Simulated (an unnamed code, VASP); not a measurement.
## Al36Ga13N48 (start site: Ga_i (6-fold void)): VASP beside the unnamed code

One calculation is typed for both programs; each brings its own data sets. How far apart do they land? The cell is taken from a series of runs on this material, whose earlier steps may have relaxed, scaled, displaced or heated it; both programs get it as it stands.

Main program and level: unnamed code; plane waves, with VASP 6.6.1 beside it; PBEsol.

### 1. The structure

The cell holds 97 atoms: 36 Al, 13 Ga and 48 N. Cell: a = 10.087 Å, b = 9.390 Å, c = 10.836 Å, α = 90.0°, β = 90.0°, γ = 90.0°. It derives from Al3GaN4 (Al3GaN4 (Pm)). Nearest the centre at fractional (0.404, 0.167, 0.250): Ga49 at 0.25 Å, N61 at 2.05 Å, N53 at 2.06 Å, N52 at 2.06 Å, Al27 at 2.22 Å, Al21 at 2.23 Å, Al20 at 2.24 Å, N82 at 2.42 Å.

### 2. The unnamed code: single point, PBEsol

The unnamed code runs on its default PAW (the set named soft_2) files.

A single point takes one fixed geometry, so differences don't come from the geometry; what else differs is listed under the comparison.

File input.yaml:

```yaml
crystal:
  checkpoint: "../qp2_M1.relax.run"
  host: checkpoint
basis:
  ecutwfc: 420
  xc_grid: 2
hamiltonian:
  xc: pbesol
kpoints:
  mp_grid: { grid: [2, 2, 2], shift: [0.5, 0.5, 0.5] }
scf:
  occupations: { method: fermi_dirac, width: 0.01 }
  max_iter: 80
output:
  forces: true
  eigenvalues: true
  charged_corrections: { defect_position: [0.404496, 0.166667, 0.25014] }
checkpoint:
  read: "../qp2_M1.relax.run"
  write: "../qp2_M1.point_neutral.run"
  compress: false
  write_wavefunctions: false
  write_every: 100000
magnetization:
  spin_polarized: true
  initial_magnetization: 1
  spin_locking: { lock_magnetization: hard }
```

Run with:

```bash
$ dft run input.yaml --threads 4 --pin off --max-ram 14131MiB --backend cpu --events-out ev --progress --plain --runs-dir out
```

Numbers of over 12 decimals in the logs are rounded to 6 here.

What it wrote:

```text
checkpoint.read: neither the saved density nor the saved orbitals are used: the state is of another total charge, and does not settle where this run's electrons and spins go. The run starts from its atoms. Which states do: the manual's quickstart, A charge series.
crystal.checkpoint: the structure is that of <dir>, a `relax` run, at its step 6: its result, under pbesol at a charge of 2 e; 97 atoms read, 0 with a starting moment; this deck's charge is 0 e; no density is read with it (checkpoint.read); crystal.structure_sha256 for this input is
Engine: dft, aarch64-unknown-linux-gnu
Pseudopotentials: kind: paw
Pseudopotential: Al, paw, valence charge 3, recommended cutoff 420 eV (normal), Al.paw
Pseudopotential: Ga, paw, valence charge 13, recommended cutoff 420 eV (normal), Ga.paw
Pseudopotential: N, paw, valence charge 5, recommended cutoff 420 eV (normal), N.paw
Functional definition: PBEsol
  exchange = pbesol_x
  correlation = pbesol_c
Crystal: 97 atoms, lattice volume = 1026.364 Å³
Basis set: ecut = 420 eV, 20007 PW (Γ), exchange–correlation on 144×128×150 points (8 copies of the dense FFT grid, shifted against one another)
Bands: 356, of which v1, the nominal top of the filled ones, is band 259 counted from 1 (258 counted from 0)
Symmetry: 1 space group operations
Space group: P1 (ITA 1), of the structure as read, at distance tolerance 1.0e-4 Å
Magnetic group: BNS 1.1 (UNI 1), of the structure as read, at distance tolerance 1.0e-4 Å
k-points: 4 of 8 (time reversal used)
Non-local potential: Al, projectors of the file, l = 0: 2, l = 1: 2, l = 2: 1
Non-local potential: Ga, projectors of the file, l = 0: 2, l = 1: 2, l = 2: 3, l = 3: 1
Non-local potential: N, projectors of the file, l = 0: 2, l = 1: 2, l = 2: 1
PAW form: soft (Blöchl's): semilocal exchange-correlation on the pseudo side does not see the compensation charge
PAW frozen core: Al, regenerated for the run's functional, and the local potential with it (the file was generated under x = pbe(κ = 0.804, μ = 0.219515), c = pbe(β = 0.066725))
PAW frozen core: Ga, regenerated for the run's functional, and the local potential with it (the file was generated under x = pbe(κ = 0.804, μ = 0.219515), c = pbe(β = 0.066725))
PAW frozen core: N, regenerated for the run's functional, and the local potential with it (the file was generated under x = pbe(κ = 0.804, μ = 0.219515), c = pbe(β = 0.066725))
PAW one-centre angular grid: Al, 110 points (default); XC on 64 Gauss nodes
PAW one-centre angular grid: Ga, 590 points (default); XC on 64 Gauss nodes
PAW one-centre angular grid: N, 110 points (default); XC on 64 Gauss nodes
Initial density: superposition of atomic densities (chi_scale 0.1, normalization cell, long waves kept (reshape's long-wave potential 0.29 eV rms))
Starting moments: Σ|m| = 1 μB on 97 of 97 sites
Initial wavefunctions: pseudopotential atomic-orbital guess
Functional: x = pbesol(κ = 0.804, μ = 0.123457), c = pbesol(β = 0.046)
SCF iter   1: F=—  HF=-85875.527818 eV  |F-HF|=—  |Δ(HF+E_count)|=         —  Δρ=6.12e-2 (↑6.07e-2 ↓6.12e-2)  dr2=1.75e2  dr2_m=2.04e-2  M=1.000 μB ∫|m|=1.022 μB  β_m=0.30  ethr=3.10e-3  ⟨swp⟩=6.0  Hψ=10632  notcnv=0  defer=484
preconditioner: auto → Resta (q_TF=auto, 2.434 Å⁻¹)  ε∞=3.8  [insulator: Δε(μ)=0.711 eV  Ē_g=15.860 eV  σ=0.010 eV  W_gap=1.00  n_scr=260 (ndim 8)  ℏωp=26.4 eV  f_vac=0.000  D(μ)=0.00/eV (n_scr^D=0)  ε∞_Penn≈3.8]
spin=Collinear: Resta preconditioning applied to the charge; magnetization (m = ρ↑ − ρ↓) channel mixes plain (no charge-response kernel on spin).
SCF iter   2: F=—  HF=-85836.101269 eV  |F-HF|=—  |Δ(HF+E_count)|=    3.94e1  Δρ=3.24e-2 (↑3.19e-2 ↓3.24e-2)  dr2=4.77e1  dr2_m=5.50e-3  M=1.000 μB ∫|m|=1.022 μB  β_m=0.45  ethr=3.10e-3  ⟨swp⟩=2.0  Hψ=5400  notcnv=0  defer=728
SCF iter   3: F=—  HF=-85822.009945 eV  |F-HF|=—  |Δ(HF+E_count)|=    1.41e1  Δρ=1.24e-2 (↑1.22e-2 ↓1.24e-2)  dr2=3.94e0  dr2_m=7.35e-4  M=1.000 μB ∫|m|=1.028 μB  β_m=0.68  ethr=3.10e-3  ⟨swp⟩=6.5  Hψ=6780  notcnv=0  defer=728
SCF iter   4: F=—  HF=-85820.993197 eV  |F-HF|=—  |Δ(HF+E_count)|=    1.02e0  Δρ=1.64e-3 (↑1.64e-3 ↓1.64e-3)  dr2=7.90e-2  dr2_m=9.90e-5  M=1.000 μB ∫|m|=1.039 μB  β_m=0.78  ethr=7.61e-4  ⟨swp⟩=3.5  Hψ=5274  notcnv=0  defer=730
SCF iter   5: F=—  HF=-85821.011812 eV  |F-HF|=—  |Δ(HF+E_count)|=   1.86e-2  Δρ=8.66e-4 (↑8.54e-4 ↓8.66e-4)  dr2=2.33e-2  dr2_m=1.07e-5  M=1.000 μB ∫|m|=1.041 μB  β_m=0.73  ethr=1.53e-5  ⟨swp⟩=4.8  Hψ=4280  notcnv=0  defer=730
SCF iter   6: F=—  HF=-85821.007306 eV  |F-HF|=—  |Δ(HF+E_count)|=   4.51e-3  Δρ=2.20e-4 (↑2.19e-4 ↓2.20e-4)  dr2=1.78e-3  dr2_m=1.75e-6  M=1.000 μB ∫|m|=1.042 μB  β_m=0.71  ethr=4.51e-6  ⟨swp⟩=3.0  Hψ=4250  notcnv=0  defer=730
[...]
k-point 2 ↑: bands = [... 255 lower, 7.7043, 7.7312, 11.3552, 12.0665, 12.5173, 12.7249, 12.8981, 12.9793, ... 93 higher]
  k-point 3 ↓: bands = [... 255 lower, 7.6971, 7.7461, 11.3913, 12.1335, 12.6219, 12.7268, 12.8766, 13.0108, ... 93 higher]
```

Run time: 5.8 min. Hardware: 4 threads of Arm Neoverse V1, shared host; peak memory 6.8 GiB.

In the SCF lines HF is the Harris–Foulkes energy and dr2 the Hartree energy of the density residual, in eV; the loop may stop once dr2 is under the threshold and the program's other checks hold. Hψ counts applications of the Hamiltonian.

### 3. VASP: single point, PBEsol

The same cell, functional, mesh and smearing now go to VASP, with its own data sets.

Lines of VASP's logs that name or quote its potential files are left out.

File INCAR:

```
SYSTEM = Al36Ga13N48
PREC = Accurate
ENCUT = 520
EDIFF = 1E-06
NELM = 200
ISMEAR = -1
SIGMA = 0.01
LREAL = Auto
ALGO = Normal
GGA = PS
NBANDS = 328
ISPIN = 2
MAGMOM = 0 0 0 0 0 0 0 0 0 0 0 0 0 0 0 0 0 0 0 0 0 0 0 0 0 0 0 0 0 0 0 0 0 0 0 0 0.01 0 0.01 0 0 0 0 0 0 0 0 0 0.01 0.01 0.01 0.02 0.01 0.01 0 0.01 0.01 0.01 0 0.02 0.01 0.01 0 0.01 0.01 0.01 0 0.02 0.01 0.01 0 0.01 0.01 0 0 0.01 0.01 0 0.01 0.01 0.01 0 0.01 0.01 0.01 0 0 0.01 0.01 0 0.01 0.01 0.01 0 0 0.01 0.01
LORBIT = 11
LWAVE = .FALSE.
LCHARG = .FALSE.
ISIF = 2
ISYM = 0
NUPDOWN = 1
LASPH = .TRUE.
GGA_COMPAT = .FALSE.
KPAR = 4
```

File POSCAR:

```
Al36Ga13N48
1.0
   10.0869203595      0.0000000000      0.0002527838
    0.0000000000      9.3901567821      0.0000000000
   -0.0064481587      0.0000000000     10.8360190400
Al Ga N
36 13 48
Direct
    0.2346042100      0.1661431943      0.0673333100
    0.9958247063      0.1661889848      0.4199153908
    0.9967858212      0.9977731579      0.1641949634
    0.2490274441      0.1661650390      0.5861639491
[... 2 atom lines left out ...]
    0.2490629228      0.5014095345      0.0823261498
[... 1 atom line left out ...]
    0.9967666630      0.3346320422      0.1642030004
[... 3 atom lines left out ...]
    0.2490461032      0.8309219328      0.0822709744
[... 5 atom lines left out ...]
    0.7550585722      0.1661862441      0.0802381593
    0.5206539079      0.1662269330      0.4263837050
    0.5208233970      0.9930018625      0.1613712723
[... 1 atom line left out ...]
    0.5014730384      0.1662340774      0.9143023472
    0.5008963160      0.9976554810      0.6672402817
[... 1 atom line left out ...]
    0.5019036977      0.5013199064      0.4189505121
    0.5208106187      0.3394262321      0.1614603963
[... 2 atom lines left out ...]
    0.5009003443      0.3347686750      0.6672489995
[... 1 atom line left out ...]
    0.5019080719      0.8311013415      0.4189222645
    0.5007009539      0.6662219330      0.1659814635
[... 3 atom lines left out ...]
    0.2324276682      0.9831616338      0.3426268138
[... 1 atom line left out ...]
    0.2324031809      0.3491713153      0.3426154066
[... 3 atom lines left out ...]
    0.7544539779      0.9969960049      0.3342948754
[... 1 atom line left out ...]
    0.7544586665      0.3353067094      0.3343304363
[... 3 atom lines left out ...]
    0.3792923349      0.1661267640      0.2516373877
    0.0466423318      0.9982233154      0.3338956210
    0.0526620257      0.1662138742      0.0811916729
    0.3090822180      0.1662384629      0.4181022676
    0.3060678395      0.0029408180      0.1636184760
[... 2 atom lines left out ...]
    0.3130639529      0.1662422963      0.9153641065
    0.3122153727      0.9993546482      0.6613233410
    0.0466187814      0.3341521517      0.3338956717
[... 1 atom line left out ...]
    0.3133928618      0.5026804323      0.4223669954
    0.3061960379      0.3294138084      0.1637342052
[... 2 atom lines left out ...]
    0.3133708182      0.4986644149      0.9208686383
    0.3122165520      0.3330041973      0.6613236263
[... 2 atom lines left out ...]
    0.3133727543      0.8297055049      0.4223589132
    0.3118089450      0.6662001473      0.1635040373
[... 2 atom lines left out ...]
    0.3133692907      0.8338027422      0.9208447379
[... 1 atom line left out ...]
    0.5600540340      0.9961083124      0.3350082704
    0.5667320802      0.1662332954      0.0783362564
    0.8089429061      0.1662005582      0.4216215857
    0.8087504709      0.9984859939      0.1625279701
[... 1 atom line left out ...]
    0.5641590543      0.1662038172      0.5900879054
[... 2 atom lines left out ...]
    0.5600616239      0.3363151400      0.3350837372
    0.5641625873      0.5042670923      0.0809278738
[... 1 atom line left out ...]
    0.8087381145      0.3339037130      0.1625555293
[... 5 atom lines left out ...]
    0.5641787659      0.8281422154      0.0808905006
[... 5 atom lines left out ...]
    0.8121326318      0.6661724195      0.6635313790
```

File KPOINTS:

```
Points of the shifted mesh
8
Reciprocal
 0.2500000000  0.2500000000  0.2500000000 1
 0.2500000000  0.2500000000  0.7500000000 1
 0.2500000000  0.7500000000  0.2500000000 1
 0.2500000000  0.7500000000  0.7500000000 1
 0.7500000000  0.2500000000  0.2500000000 1
 0.7500000000  0.2500000000  0.7500000000 1
 0.7500000000  0.7500000000  0.2500000000 1
 0.7500000000  0.7500000000  0.7500000000 1
```

The projector-augmented-wave data sets are Al, Ga_d and N (PBE family, release 64).

Run with:

```bash
$ mpirun -np 8 vasp_std
```

What it wrote:

```text
[banner, memory and clock lines left out]
running    8 mpi-ranks, on    1 nodes
[...]
|                                                                             |
|           W    W    AA    RRRRR   N    N  II  N    N   GGGG   !!!           |
|           W    W   A  A   R    R  NN   N  II  NN   N  G    G  !!!           |
|           W    W  A    A  R    R  N N  N  II  N N  N  G       !!!           |
|           W WW W  AAAAAA  RRRRR   N  N N  II  N  N N  G  GGG   !            |
|           WW  WW  A    A  R   R   N   NN  II  N   NN  G    G                |
|           W    W  A    A  R    R  N    N  II  N    N   GGGG   !!!           |
|                                                                             |
|     For optimal performance we recommend to set                             |
|       NCORE = 2 up to number-of-cores-per-socket                            |
|     NCORE specifies how many cores store one orbital (NPAR=cpu/NCORE).      |
|     This setting can greatly improve the performance of VASP for DFT.       |
[...]
|                                                                             |
|     You enforced a specific xc type in the INCAR file but a different       |
|     [... a line on the potential file left out ...]
|     I HOPE YOU KNOW WHAT YOU ARE DOING!                                     |
|                                                                             |

 LDA part: xc-table for (Slater+PW92), standard interpolation
 POSCAR, INCAR and KPOINTS ok, starting setup
[...]
entering main loop
       N       E                     dE             d eps       ncg     rms          rms(c)
DAV:   1     0.759427930879E+04    0.75943E+04   -0.18654E+05 10504   0.203E+03
DAV:   2     0.145419309204E+04   -0.61401E+04   -0.57411E+04 10704   0.602E+02
DAV:   3    -0.563939708905E+03   -0.20181E+04   -0.18689E+04 14816   0.253E+02
DAV:   4    -0.804854589550E+03   -0.24091E+03   -0.23725E+03 14632   0.939E+01
[...]
DAV:  17    -0.713662230626E+03   -0.10376E-05   -0.18761E-05 12632   0.389E-02    0.548E-03
DAV:  18    -0.713662231154E+03   -0.52854E-06   -0.12613E-05 10976   0.174E-02    0.507E-03
DAV:  19    -0.713662231377E+03   -0.22258E-06   -0.21831E-06  8032   0.881E-03
   1 F= -.71366223E+03 E0= -.71366223E+03  d E =-.166183E-09  mag=     1.0000
```

Hardware: 8 MPI ranks of Intel Xeon Platinum 8488C (Sapphire Rapids), shared host.

OUTCAR, selected parts (step 3):

```text
  FREE ENERGIE OF THE ION-ELECTRON SYSTEM (eV)
  ---------------------------------------------------
  free  energy   TOTEN  =      -713.6622313768 eV

  energy  without entropy=     -713.6622313766  energy(sigma->0) =     -713.66223138

 magnetization (x)
# of ion       s       p       d       tot
------------------------------------------
    1        0.003   0.000   0.000   0.003
    2        0.001   0.000   0.000   0.001
    3        0.001   0.000   0.000   0.001
    4        0.000  -0.000   0.000   0.000
    5        0.001   0.000   0.000   0.001
    6        0.001   0.000   0.000   0.001
    7        0.001   0.000   0.000   0.001
    8        0.001   0.000   0.000   0.001
    9        0.001   0.000   0.000   0.001
   10        0.001  -0.000   0.000   0.001
   11        0.001   0.000   0.000   0.001
   12        0.001   0.000   0.000   0.001
   13        0.001   0.000   0.000   0.001
[...]
--------------------------------------------------
tot          0.363   0.173   0.001   0.537
```

The run ends at a pressure of 4.51 GPa, with forces up to 1.7 eV/Å.

### 4. Side by side

Known differences besides the potentials themselves: VASP starts from the moments at which the unnamed code ended; the cutoff is 420 eV in the unnamed code and 520 eV in VASP (PREC = Accurate, projectors in real space); the unnamed code makes its cores anew for this functional, VASP keeps those of its PBE data sets. Total energies have different zeros and are not compared.

Both answers:

```
                             quantity  unnamed  VASP  difference
total moment, fixed by the input (μB)    1.00  1.00        0.00
```

Forces on 10 of the 97 atoms, those with the largest forces and the largest differences (eV/Å; atoms numbered as in POSCAR):

```
atom         unnamed x, y, z            VASP x, y, z
Al20  -0.773, -0.003, -1.422  -0.782, -0.002, -1.441
Al21    -0.793, 1.278, 0.733    -0.803, 1.293, 0.746
Al27   -0.794, -1.279, 0.729   -0.804, -1.293, 0.738
Ga37    0.398, 0.433, -0.255    0.377, 0.400, -0.233
Ga39   0.405, -0.425, -0.249   0.386, -0.391, -0.228
Ga49    1.053, 0.000, -0.060   1.093, -0.001, -0.063
 N52   -0.765, -0.004, 1.424   -0.761, -0.004, 1.438
 N53  -0.837, -1.082, -0.816  -0.838, -1.088, -0.831
 N61   -0.847, 1.085, -0.827   -0.848, 1.091, -0.842
 N75   1.005, -0.001, -1.205   1.004, -0.001, -1.207
```

The forces differ by 7.3 meV/Å r.m.s., which is 2.2 % of the r.m.s. force of 0.329 eV/Å (both taken over all components).

### 5. Outcome

| Quantity | Value |
| --- | --- |
| r.m.s. force difference (single point, PBEsol) | 2.2 % of the r.m.s. force |

The r.m.s. force difference is 2.2 % of the r.m.s. force (single point, PBEsol), within the 3 % picked in this series as the mark of a large difference. How closely two codes agree says nothing of how well the functional describes the real material.

[Lines on the potential files, build, host, timing and source positions are cut from VASP's logs without a mark.]

[Logs are printed without paths, hosts, clocks, repeated set-up lines and the standing remarks that a program may print on its own settings, such as how far it seeks lower states.]

[Hosts, paths, dates, database ids (printed as entryN), source tags and the programs' standing remarks are cut or masked in the printed files.]

[VASP runs that did not converge can be left out without a line of their own.]
